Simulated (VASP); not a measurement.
# BaTiO₃: relaxation of the cell

BaTiO₃, P4mm (no. 99), 5 atoms in the cell. PBEsol; PAW potentials Ba_sv, Ti_sv, O (PBE set).

## Input

INCAR.step1:
```
SYSTEM = BaTiO3
  PREC = Accurate
  ENCUT = 720
  EDIFF = 1E-8
  ISMEAR = 0
  SIGMA = 0.02
  LREAL = .FALSE.
  LASPH = .TRUE.
  ALGO = Normal
  NELM = 120
  LWAVE = .FALSE.
  LCHARG = .FALSE.
  GGA = PS
  IBRION = 2
  ISIF = 3
  NSW = 60
  EDIFFG = -0.005
  KPAR = 4
```

INCAR.step2, as INCAR.step1 but for:
```
- IBRION = 2
- EDIFFG = -0.005
+ IBRION = 1
+ EDIFFG = -0.001
```

KPOINTS:
```
k-points
0
Gamma
  8 8 8
```

POSCAR.step1:
```
BaTiO3
1.0
    3.9998000000      0.0000000000      0.0000000000
    0.0000000000      3.9998000000      0.0000000000
    0.0000000000      0.0000000000      4.0180000000
Ba Ti O
1 1 3
Direct
    0.0000000000      0.0000000000      0.0000000000
    0.5000000000      0.5000000000      0.4900000000
    0.0000000000      0.5000000000      0.5170000000
    0.5000000000      0.0000000000      0.5170000000
    0.5000000000      0.5000000000      0.0190000000
```

Commands (each step's output is kept before the next begins):
```
cat potpaw_PBE.64/Ba_sv/POTCAR potpaw_PBE.64/Ti_sv/POTCAR potpaw_PBE.64/O/POTCAR > POTCAR
cp INCAR.step1 INCAR
cp POSCAR.step1 POSCAR
mpirun -np 4 vasp_std > vasp.out
cp CONTCAR POSCAR
cp INCAR.step2 INCAR
mpirun -np 4 vasp_std > vasp.out
```

## Result

- Volume (A^3): 63.989
- Pressure left (GPa): 0.00
- Ionic steps: 23
- SCF steps in all: 237

Ionic steps (each pass sets up its plane waves anew for its first cell):

| Pass | Step | Energy (eV) | Largest force (eV/A) | Volume (A^3/atom) | Pressure (GPa) | SCF steps |
|---|---|---|---|---|---|---|
| 1 | 1 | -42.00220 | 0.3285 | 12.8563 | -2.16 | 20 |
| 1 | 2 | -42.00501 | 0.0389 | 12.5366 | 2.73 | 14 |
| 1 | 3 | -42.01074 | 0.1471 | 12.6782 | 0.47 | 11 |
| 1 | 4 | -42.01347 | 0.0853 | 12.7040 | 0.31 | 9 |
| 1 | 5 | -42.01500 | 0.0914 | 12.7413 | 0.14 | 11 |
| 1 | 6 | -42.01588 | 0.0612 | 12.7710 | -0.14 | 11 |
| 1 | 7 | -42.01624 | 0.0557 | 12.8038 | -0.44 | 11 |
| 1 | 8 | -42.01670 | 0.0550 | 12.7886 | -0.11 | 8 |
| 1 | 9 | -42.01675 | 0.0548 | 12.7833 | 0.01 | 8 |
| 1 | 10 | -42.01671 | 0.0664 | 12.7727 | 0.24 | 8 |
| 1 | 14 | -42.01714 | 0.0103 | 12.7969 | -0.02 | 11 |
| 1 | 15 | -42.01714 | 0.0094 | 12.7990 | -0.04 | 9 |
| 1 | 16 | -42.01714 | 0.0052 | 12.7953 | 0.03 | 9 |
| 1 | 17 | -42.01714 | 0.0035 | 12.7969 | -0.00 | 9 |
| 2 | 18 | -42.01666 | 0.0034 | 12.7969 | -0.01 | 19 |
| 2 | 19 | -42.01666 | 0.0023 | 12.7960 | 0.02 | 9 |
| 2 | 20 | -42.01666 | 0.0025 | 12.7974 | -0.00 | 9 |
| 2 | 21 | -42.01667 | 0.0021 | 12.7977 | -0.01 | 8 |
| 2 | 22 | -42.01667 | 0.0005 | 12.7973 | 0.01 | 8 |
| 2 | 23 | -42.01667 | 0.0006 | 12.7977 | 0.00 | 8 |

The volume after each pass is 12.7969, 12.7977 A^3/atom.

VASP 6.6.1 took 458 s on 4 cores (Intel Xeon 6975P-C (Granite Rapids)), a shared host.
